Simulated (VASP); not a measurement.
Here is a VASP 6.6.1 calculation.

INCAR

```
PREC = Accurate ; ENCUT = 520
EDIFF = 1E-6 ; ISMEAR = 0
SIGMA = 0.1 ; LREAL = F
LASPH = T ; NELM = 100
ALGO = Normal ; ISIF = 2
LWAVE = F ; LCHARG = T
GGA = PE ; LELF = T
LVHAR = T ; NBANDS = 41
```

File KPOINTS:

```
regular mesh
0
Gamma
  4 4 2
```

Contents of POSCAR:

```
ZrSnTe
1.0
    4.0970790000      0.0000000000      0.0000000000
    0.0000000000      4.0970790000      0.0000000000
    0.0000000000      0.0000000000      8.7858360000
Zr Sn Te
2 2 2
Direct
    0.5000000000      0.0000000000      0.2635650000
    0.0000000000      0.5000000000      0.7364350000
    0.0000000000      0.0000000000      0.0000000000
    0.5000000000      0.5000000000      0.0000000000
    0.5000000000      0.0000000000      0.6194130000
    0.0000000000      0.5000000000      0.3805870000
```

Potentials or basis: VASP PAW PBE potentials, release 64 (Zr_sv, Sn_d, Te).

Launch:

```console
$ cat potpaw_PBE.64/Zr_sv/POTCAR potpaw_PBE.64/Sn_d/POTCAR potpaw_PBE.64/Te/POTCAR > POTCAR
$ mpirun -np 1 vasp_std > vasp.out
```

What does it give for the largest force?

0.063 eV/Å.

What does it give for the pressure?

0.6 GPa.

Stress tensor (GPa, compression positive):
```
 1.00  0.00  0.00
 0.00  1.00  0.00
 0.00  0.00 -0.27
```

Cost: the PBE single point behind this (6 atoms in its input) took 1.9 min of wall time on one MPI rank of Intel Xeon Platinum 8375C (Ice Lake). The host was shared with other jobs.
